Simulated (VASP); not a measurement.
# MoOs (P-6m2) in VASP: notebook

MoOs is run at these levels: r2SCAN; tasks: single point.

Program: VASP 6.6.1. These are calculated values, not measurements. Logs are shortened: lines on timing, memory, paths and dates and some standing lists are left out, and cuts for length are marked.

### Step 1. The cell of the first run

Symmetry: P-6m2, No. 187, hexagonal system. Conventional cell: a = 2.782 Å, b = 2.782 Å, c = 4.507 Å, α = 90.00°, β = 90.00°, γ = 120.00°. Within 3.6 Å of Mo (site symmetry -6m2) lie 6 Os at 2.77 Å and 6 Mo at 2.78 Å. Within 3.6 Å of Os (site symmetry -6m2) lie 6 Mo at 2.77 Å and 6 Os at 2.78 Å.

### Step 2. Single point, r2SCAN

File POSCAR:

```
MoOs
1.0
    2.7817556855      0.0000000000      0.0000000000
   -1.3908778428      2.4090710908      0.0000000000
    0.0000000000      0.0000000000      4.5070550000
Mo Os
1 1
Direct
    0.6666666667      0.3333333333      0.5000000000
    0.3333333333      0.6666666667      0.0000000000
```

File INCAR.step1:

```
PREC     = Accurate       # precision mode
ENCUT    = 520            # plane-wave cutoff, eV
ISMEAR   = -1             # smearing method
SIGMA    = 0.08           # smearing width, eV
LREAL    = F              # projectors in reciprocal space
LASPH    = T              # aspherical terms in the spheres
NELM     = 80             # most SCF steps
NBANDS   = 18             # bands
GGA      = PE             # functional
ALGO     = Normal         # electronic algorithm
EDIFF    = 1E-4           # SCF threshold, eV
LWAVE    = T              # write WAVECAR
LCHARG   = F              # write CHGCAR
```

File INCAR.step2:

```
PREC     = Accurate       # precision mode
ENCUT    = 520            # plane-wave cutoff, eV
EDIFF    = 1E-6           # SCF threshold, eV
ISMEAR   = -1             # smearing method
SIGMA    = 0.08           # smearing width, eV
LREAL    = F              # projectors in reciprocal space
LASPH    = T              # aspherical terms in the spheres
NELM     = 80             # most SCF steps
ALGO     = Normal         # electronic algorithm
ISIF     = 2              # what is computed and relaxed
LWAVE    = F              # write WAVECAR
LCHARG   = T              # write CHGCAR
METAGGA  = R2SCAN         # meta-GGA
LMIXTAU  = T            
LELF     = T              # ELF
LVHAR    = T            
NBANDS   = 18             # bands
ISTART   = 1
```

File KPOINTS:

```
regular mesh
0
Gamma
  12 12 7
```

Potentials or basis: VASP PAW PBE potentials, release 64 (Mo_sv, Os).

The run is started by

```bash
$ cat potpaw_PBE.64/Mo_sv/POTCAR potpaw_PBE.64/Os/POTCAR > POTCAR
$ cp INCAR.step1 INCAR
$ mpirun -np 1 vasp_std > vasp.out
$ cp INCAR.step2 INCAR
$ mpirun -np 1 vasp_std > vasp.out
```

OUTCAR:

```text
PREC = Accurate
   ENCUT = 520
   EDIFF = 1E-6
   ISMEAR = -1
   LREAL = F
   LASPH = T
   NELM = 80
   ISIF = 2
   METAGGA = R2SCAN
   ISTART = 1

 ion  position               nearest neighbor table
   1  0.667  0.333  0.500-   2 2.77   2 2.77   2 2.77   2 2.77   2 2.77   2 2.77
   2  0.333  0.667  0.000-   1 2.77   1 2.77   1 2.77   1 2.77   1 2.77   1 2.77

  LATTYP: Found a hexagonal cell.
 ALAT       =     2.7817556855
 C/A-ratio  =     1.6202195698

  Lattice vectors:

 A1 = (   2.7817556855,   0.0000000000,   0.0000000000)
 A2 = (  -1.3908778428,   2.4090710908,   0.0000000000)
 A3 = (   0.0000000000,   0.0000000000,   4.5070550000)

Analysis of symmetry for initial positions (statically):
=====================================================================
 Subroutine PRICEL returns:
 Original cell was already a primitive cell.

 Routine SETGRP: Setting up the symmetry group for a
 hexagonal supercell.

 Subroutine GETGRP returns: Found 12 space group operations
 (whereof 12 operations were pure point group operations)
 out of a pool of 24 trial point group operations.

The static configuration has the point symmetry D_3h.

Analysis of symmetry for dynamics (positions and initial velocities):
=====================================================================
 Subroutine PRICEL returns:
 Original cell was already a primitive cell.

 Routine SETGRP: Setting up the symmetry group for a
 hexagonal supercell.

 Subroutine GETGRP returns: Found 12 space group operations
 (whereof 12 operations were pure point group operations)
 out of a pool of 24 trial point group operations.

The dynamic configuration has the point symmetry D_3h.

 Subroutine INISYM returns: Found 12 space group operations
 (whereof 12 operations are pure point group operations),
 and found     1 'primitive' translations

----------------------------------------------------------------------------------------

                                     Primitive cell

  volume of cell :      30.2038

  direct lattice vectors                    reciprocal lattice vectors
     2.781755685  0.000000000  0.000000000     0.359485200  0.207548877  0.000000000
    -1.390877843  2.409071091  0.000000000     0.000000000  0.415097754  0.000000000
     0.000000000  0.000000000  4.507055000     0.000000000  0.000000000  0.221874373

  length of vectors
     2.781755685  2.781755686  4.507055000     0.415097754  0.415097754  0.221874373

  position of ions in fractional coordinates (direct lattice)
     0.666666667  0.333333333  0.500000000
     0.333333333  0.666666667  0.000000000

  ion indices of the primitive-cell ions
   primitive index   ion index
                 1           1
                 2           2

----------------------------------------------------------------------------------------

 KPOINTS: regular mesh

Automatic generation of k-mesh.
 Grid dimensions read from file:
 generate k-points for:   12   12    7

 Generating k-lattice:

  Cartesian coordinates                     Fractional coordinates (reciprocal lattice)
     0.029957100  0.017295740  0.000000000     0.083333333  0.000000000  0.000000000
     0.000000000  0.034591480  0.000000000     0.000000000  0.083333333  0.000000000
     0.000000000  0.000000000  0.031696339     0.000000000  0.000000000  0.142857143

  Length of vectors
     0.034591480  0.034591480  0.031696339

  Shift w.r.t. Gamma in fractional coordinates (k-lattice)
     0.000000000  0.000000000  0.000000000

 Subroutine IBZKPT returns following result:
 ===========================================

 Found     76 irreducible k-points:

 Following reciprocal coordinates:
            Coordinates               Weight
  0.000000  0.000000  0.000000      1.000000
  0.083333  0.000000  0.000000      6.000000
  0.166667  0.000000  0.000000      6.000000
  0.250000  0.000000  0.000000      6.000000
  0.333333  0.000000  0.000000      6.000000
  0.416667  0.000000  0.000000      6.000000
[... 16 lines left out ...]
  0.250000  0.000000  0.142857     12.000000
  0.333333  0.000000  0.142857     12.000000
 [... further k-points ...]
   k-points           NKPTS =     76   k-points in BZ     NKDIM =     76   number of bands    NBANDS=     18
   number of dos      NEDOS =    301   number of ions     NIONS =      2
   total plane-waves  NPLWV =  20736
   dimension x,y,z NGX =    24 NGY =   24 NGZ =   36
   dimension x,y,z NGXF=    48 NGYF=   48 NGZF=   72
   ions per type =               1   1
   NGX,Y,Z   is equivalent  to a cutoff of  14.34, 14.34, 13.28 a.u.
   NGXF,Y,Z  is equivalent  to a cutoff of  28.69, 28.69, 26.56 a.u.
 SYSTEM =  unknown system
   PREC   = accura    normal or accurate (medium, high low for compatibility)
   ISTART =      1    job   : 0-new  1-cont  2-samecut
   ICHARG =      0    charge: 1-file 2-atom 10-const
   ISPIN  =      1    spin polarized calculation?
   LNONCOLLINEAR =      F non collinear calculations
   LSORBIT =      F    spin-orbit coupling
   LASPH  =      T    aspherical Exc in radial PAW
   ENCUT  =  520.0 eV  38.22 Ry    6.18 a.u.   5.17  5.17  8.38*2*pi/ulx,y,z
   NELM   =     80;   NELMIN=  2; NELMDL=  0     # of ELM steps
   EDIFF  = 0.1E-05   stopping-criterion for ELM
   LREAL  =      F    real-space projection
   EDIFFG = 0.1E-04   stopping-criterion for IOM
   NSW    =      0    number of steps for IOM
   IBRION =     -1    ionic relax: 0-MD 1-quasi-New 2-CG
   NFREE  =      0    steps in history (QN), initial steepest desc. (CG)
   ISIF   =      2    stress and relaxation
   ISYM   =      2    0-nonsym 1-usesym 2-fastsym
   POTIM  = 0.5000    time-step for ionic-motion
   TEBEG  =    0.0;   TEEND  =   0.0 temperature during run
   PSTRESS=    0.0 pullay stress
   NELECT =      22.0000    total number of electrons
   NUPDOWN=      -1.0000    fix difference up-down
   EMIN   =  10.00;   EMAX   =-10.00  energy-range for DOS
   EFERMI =   0.00;   METHOD = LEGACY
   ISMEAR =    -1;   SIGMA  =   0.08  broadening in eV -4-tet -1-fermi 0-gaus
   EFERMI_NEDOS =   21; number of points for ismear=-14 and -15
   IALGO  =     38    algorithm
   IMIX   =      4    mixing-type and parameters
     AMIX     =   0.40;   BMIX     =  1.00
     AMIX_MAG =   1.60;   BMIX_MAG =  1.00
  volume/ion in A,a.u.               =      15.10       101.91
  Fermi-wavevector in a.u.,A,eV,Ry     =   1.472975  2.783518 29.519935  2.169654
  Thomas-Fermi vector in A             =   2.587924
   LORBIT       =      0    0 simple, 1 ext, 2 COOP (PROOUT), +10 PAW based schemes
   METAGGA = R2SCAN    functional components
   LHFCALC =     F    Hartree Fock is set to
   AEXX    =    0.0000 exact exchange contribution
   IVDW    =     0    specifies the selected vdW correction
   LEPSILON=     F    determine dielectric tensor
   LRPA    =     F    only Hartree local field effects (RPA)
 non-spin polarized calculation
  energy-cutoff  :      520.00
  volume of cell :       30.20
 maximum number of plane-waves:       834
 NGX is ok and might be reduce to    24
   NGX = 11   NGY = 11   NGZ = 17

 number of electron      22.0000001 magnetization

 Free energy of the ion-electron system (eV)
  ---------------------------------------------------
  ext. energy  EPLUGINS =         0.00000000
  ---------------------------------------------------
  free energy    TOTEN  =       -78.90495305 eV

  energy without entropy =      -78.87375107  energy(sigma->0) =      -78.88935206

 E-fermi :  10.2014     XC(G=0): -14.8538

 val. band max:       10.2005164190   @ k =   0.3333   0.0000   0.2857
 cond. band min:      10.2106341724   @ k =   0.3333   0.3333   0.1429
 fundamental gap:      0.0101177534
 Fermi energy:        10.2013720213

 k-point     1 :       0.0000    0.0000    0.0000
  band No.  band energies     occupation
      1     -52.5034      2.00000
      2     -25.9183      2.00000
      3     -25.1542      2.00000
      4     -25.1542      2.00000
      5       1.0228      2.00000
      6       4.2820      2.00000
[... 10 lines left out ...]
     17      20.8685      0.00000
     18      24.7091      0.00000

 k-point     2 :       0.0833    0.0000    0.0000
  band No.  band energies     occupation
      1     -52.4901      2.00000
      2     -25.9069      2.00000
      3     -25.2426      2.00000
      4     -25.1739      2.00000
      5       1.3044      2.00000
      6       4.5126      2.00000
[... 10 lines left out ...]
     17      20.8421      0.00000
     18      25.2811      0.00000

 k-point     3 :       0.1667    0.0000    0.0000
  band No.  band energies     occupation
      1     -52.4536      2.00000
      2     -25.8755      2.00000
      3     -25.4801      2.00000
      4     -25.2274      2.00000
      5       2.0886      2.00000
      6       5.0612      2.00000
[... 10 lines left out ...]
     17      20.6869      0.00000
     18      26.5023      0.00000

 k-point     4 :       0.2500    0.0000    0.0000
  band No.  band energies     occupation
      1     -52.4033      2.00000
      2     -25.8323      2.00000
      3     -25.7957      2.00000
      4     -25.2997      2.00000
      5       3.1523      2.00000
      6       5.3670      2.00000
[... 10 lines left out ...]
     17      20.3894      0.00000
     18      25.2559      0.00000

 k-point     5 :       0.3333    0.0000    0.0000
  band No.  band energies     occupation
      1     -52.3526      2.00000
      2     -26.1020      2.00000
      3     -25.7887      2.00000
      4     -25.3710      2.00000
      5       3.9797      2.00000
      6       5.2008      2.00000
[... 10 lines left out ...]
     17      20.5476      0.00000
     18      22.3629      0.00000

 k-point     6 :       0.4167    0.0000    0.0000
  band No.  band energies     occupation
      1     -52.3151      2.00000
      2     -26.3208      2.00000
      3     -25.7565      2.00000
      4     -25.4227      2.00000
      5       4.1282      2.00000
      6       5.1451      2.00000
[... 307 lines left out ...]
 k-point    21 :       0.0833    0.0000    0.1429
  band No.  band energies     occupation
      1     -52.4895      2.00000
      2     -25.9141      2.00000
      3     -25.2426      2.00000
      4     -25.1741      2.00000
      5       1.5058      2.00000
      6       4.5878      2.00000
[... 10 lines left out ...]
     17      21.7755      0.00000
     18      24.8541      0.00000

 k-point    22 :       0.1667    0.0000    0.1429
  band No.  band energies     occupation
      1     -52.4532      2.00000
      2     -25.8811      2.00000
      3     -25.4795      2.00000
      4     -25.2277      2.00000
      5       2.2688      2.00000
      6       5.1499      2.00000
[... 10 lines left out ...]
     17      21.7235      0.00000
     18      26.1809      0.00000

 k-point    23 :       0.2500    0.0000    0.1429
  band No.  band energies     occupation
      1     -52.4031      2.00000
      2     -25.8363      2.00000
      3     -25.7939      2.00000
      4     -25.3000      2.00000
      5       3.2683      2.00000
      6       5.4630      2.00000
[... 10 lines left out ...]
     17      21.6485      0.00000
     18      25.4592      0.00000

 k-point    24 :       0.3333    0.0000    0.1429
  band No.  band energies     occupation
      1     -52.3525      2.00000
      2     -26.1005      2.00000
      3     -25.7896      2.00000
      4     -25.3715      2.00000
      5       3.9556      2.00000
      6       5.2103      2.00000
[... 10 lines left out ...]
     17      21.4684      0.00000
     18      23.3336      0.00000

 [... further k-points ...]

------------------------ aborting loop because EDIFF is reached ----------------------------------------

  FORCE on cell =-STRESS in cart. coord.  units (eV):
  Direction    XX          YY          ZZ          XY          YZ          ZX
  --------------------------------------------------------------------------------------
  -------------------------------------------------------------------------------------
  Total       -1.0836333     -1.0836333     -1.3684521      0.0000000      0.0000000     -0.0000000
  in kB      -57.4819475    -57.4819475    -72.5903201      0.0000000      0.0000000     -0.0000000
  external PRESSURE =     -62.5180717 kB  Pullay stress =       0.0000000 kB

 VOLUME and BASIS-vectors are now :
 -----------------------------------------------------------------------------
  energy-cutoff  :      520.00
  volume of cell :       30.20
      direct lattice vectors                 reciprocal lattice vectors
     2.781755685  0.000000000  0.000000000     0.359485200  0.207548877  0.000000000
    -1.390877843  2.409071091  0.000000000     0.000000000  0.415097754  0.000000000
     0.000000000  0.000000000  4.507055000     0.000000000  0.000000000  0.221874373

 POSITION                                       TOTAL-FORCE (eV/Angst)
 -----------------------------------------------------------------------------------
      1.39088      0.80302      2.25353         0.000000      0.000000      0.000000
     -0.00000      1.60605      0.00000        -0.000000      0.000000      0.000000
 -----------------------------------------------------------------------------------
    total drift:                               -0.000000      0.000000      0.000000

  FREE ENERGIE OF THE ION-ELECTRON SYSTEM (eV)
  ---------------------------------------------------
  free  energy   TOTEN  =       -78.9049530480 eV

  energy  without entropy=      -78.8737510744  energy(sigma->0) =      -78.88935206
```

Wall time 2.5 min (1 thread of Intel Xeon 8259CL, shared host); peak memory 0.2 GiB.

Results:

```
Free energy            : -78.9050 eV
Pressure               : -6.3 GPa
Band gap on the k mesh : zero (bands 11 and 12 overlap by 2.93 eV)
```

Stress tensor (GPa, compression positive):
```
-5.75  0.00  0.00
 0.00 -5.75  0.00
 0.00  0.00 -7.26
```

Caveat: the cell stands under tension; the PAW data sets were made with another functional, which shifts forces and pressure a little; spin-orbit coupling is left out, which moves the levels of the heavy elements.

### Step 3. Single point, r2SCAN, collinear spin

POSCAR is that of step 2.

File INCAR.step1:

```
SYSTEM = MoOs
ALGO     = Normal         ! electronic algorithm
EDIFF    = 1E-4           ! SCF threshold, eV
ENCUT    = 520            ! plane-wave cutoff, eV
GGA      = PE             ! functional
ISMEAR   = -1             ! smearing method
ISPIN    = 2              ! spin polarisation
LASPH    = .True.         ! aspherical terms in the spheres
LCHARG   = .False.        ! write CHGCAR
LMAXMIX  = 4              ! l up to which the mixer works
LREAL    = .False.        ! projectors in reciprocal space
LWAVE    = .True.         ! write WAVECAR
MAGMOM   = 0.1 0.1        ! initial moments
NBANDS   = 22             ! bands
NELM     = 150            ! most SCF steps
NUPDOWN  = 0.2            ! fixed moment
PREC     = Accurate       ! precision mode
SIGMA    = 0.08           ! smearing width, eV
```

File INCAR.step2:

```
SYSTEM = MoOs
ALGO     = Normal         ! electronic algorithm
EDIFF    = 1E-6           ! SCF threshold, eV
ENCUT    = 520            ! plane-wave cutoff, eV
ISIF     = 2              ! what is computed and relaxed
ISMEAR   = -1             ! smearing method
ISPIN    = 2              ! spin polarisation
ISTART   = 1            
LASPH    = .True.         ! aspherical terms in the spheres
LCHARG   = .False.        ! write CHGCAR
LMAXMIX  = 4              ! l up to which the mixer works
LMIXTAU  = .True.       
LORBIT   = 11             ! projections on sites
LREAL    = .False.        ! projectors in reciprocal space
LWAVE    = .False.        ! write WAVECAR
MAGMOM   = 0.1 0.1        ! initial moments
METAGGA  = R2SCAN         ! meta-GGA
NBANDS   = 22             ! bands
NELM     = 150            ! most SCF steps
NUPDOWN  = 0.2            ! fixed moment
PREC     = Accurate       ! precision mode
SIGMA    = 0.08           ! smearing width, eV
```

File KPOINTS:

```
k-points
0
Gamma
  12 12 7
  0 0 0
```

Potentials or basis: VASP PAW PBE potentials, release 64 (Mo_sv, Os).

The run is started by

```bash
$ cat potpaw_PBE.64/Mo_sv/POTCAR potpaw_PBE.64/Os/POTCAR > POTCAR
$ cp INCAR.step1 INCAR
$ mpirun -np 1 vasp_std > vasp.out
$ cp INCAR.step2 INCAR
$ mpirun -np 1 vasp_std > vasp.out
```

Wall time 5.1 min (1 thread of Intel Xeon 8259CL, shared host); peak memory 0.24 GiB.

Results (log left out):

```yaml
Free_energy: -78.8960 eV
Pressure: -6.1 GPa
Net_moment: 0.20 μB per cell
Site_moments: Mo +0.10; Os +0.07 μB
Valence_electrons_inside_the_program's_atomic_spheres: Mo 12.47; Os 7.37
```

Stress tensor (GPa, compression positive):
```
-5.39  0.00  0.00
 0.00 -5.39  0.00
 0.00  0.00 -7.61
```

Caveat: the cell stands under tension; the PAW data sets were made with another functional, which shifts forces and pressure a little; spin-orbit coupling is left out, which moves the levels of the heavy elements; the total moment is fixed, so each spin has its own Fermi level.
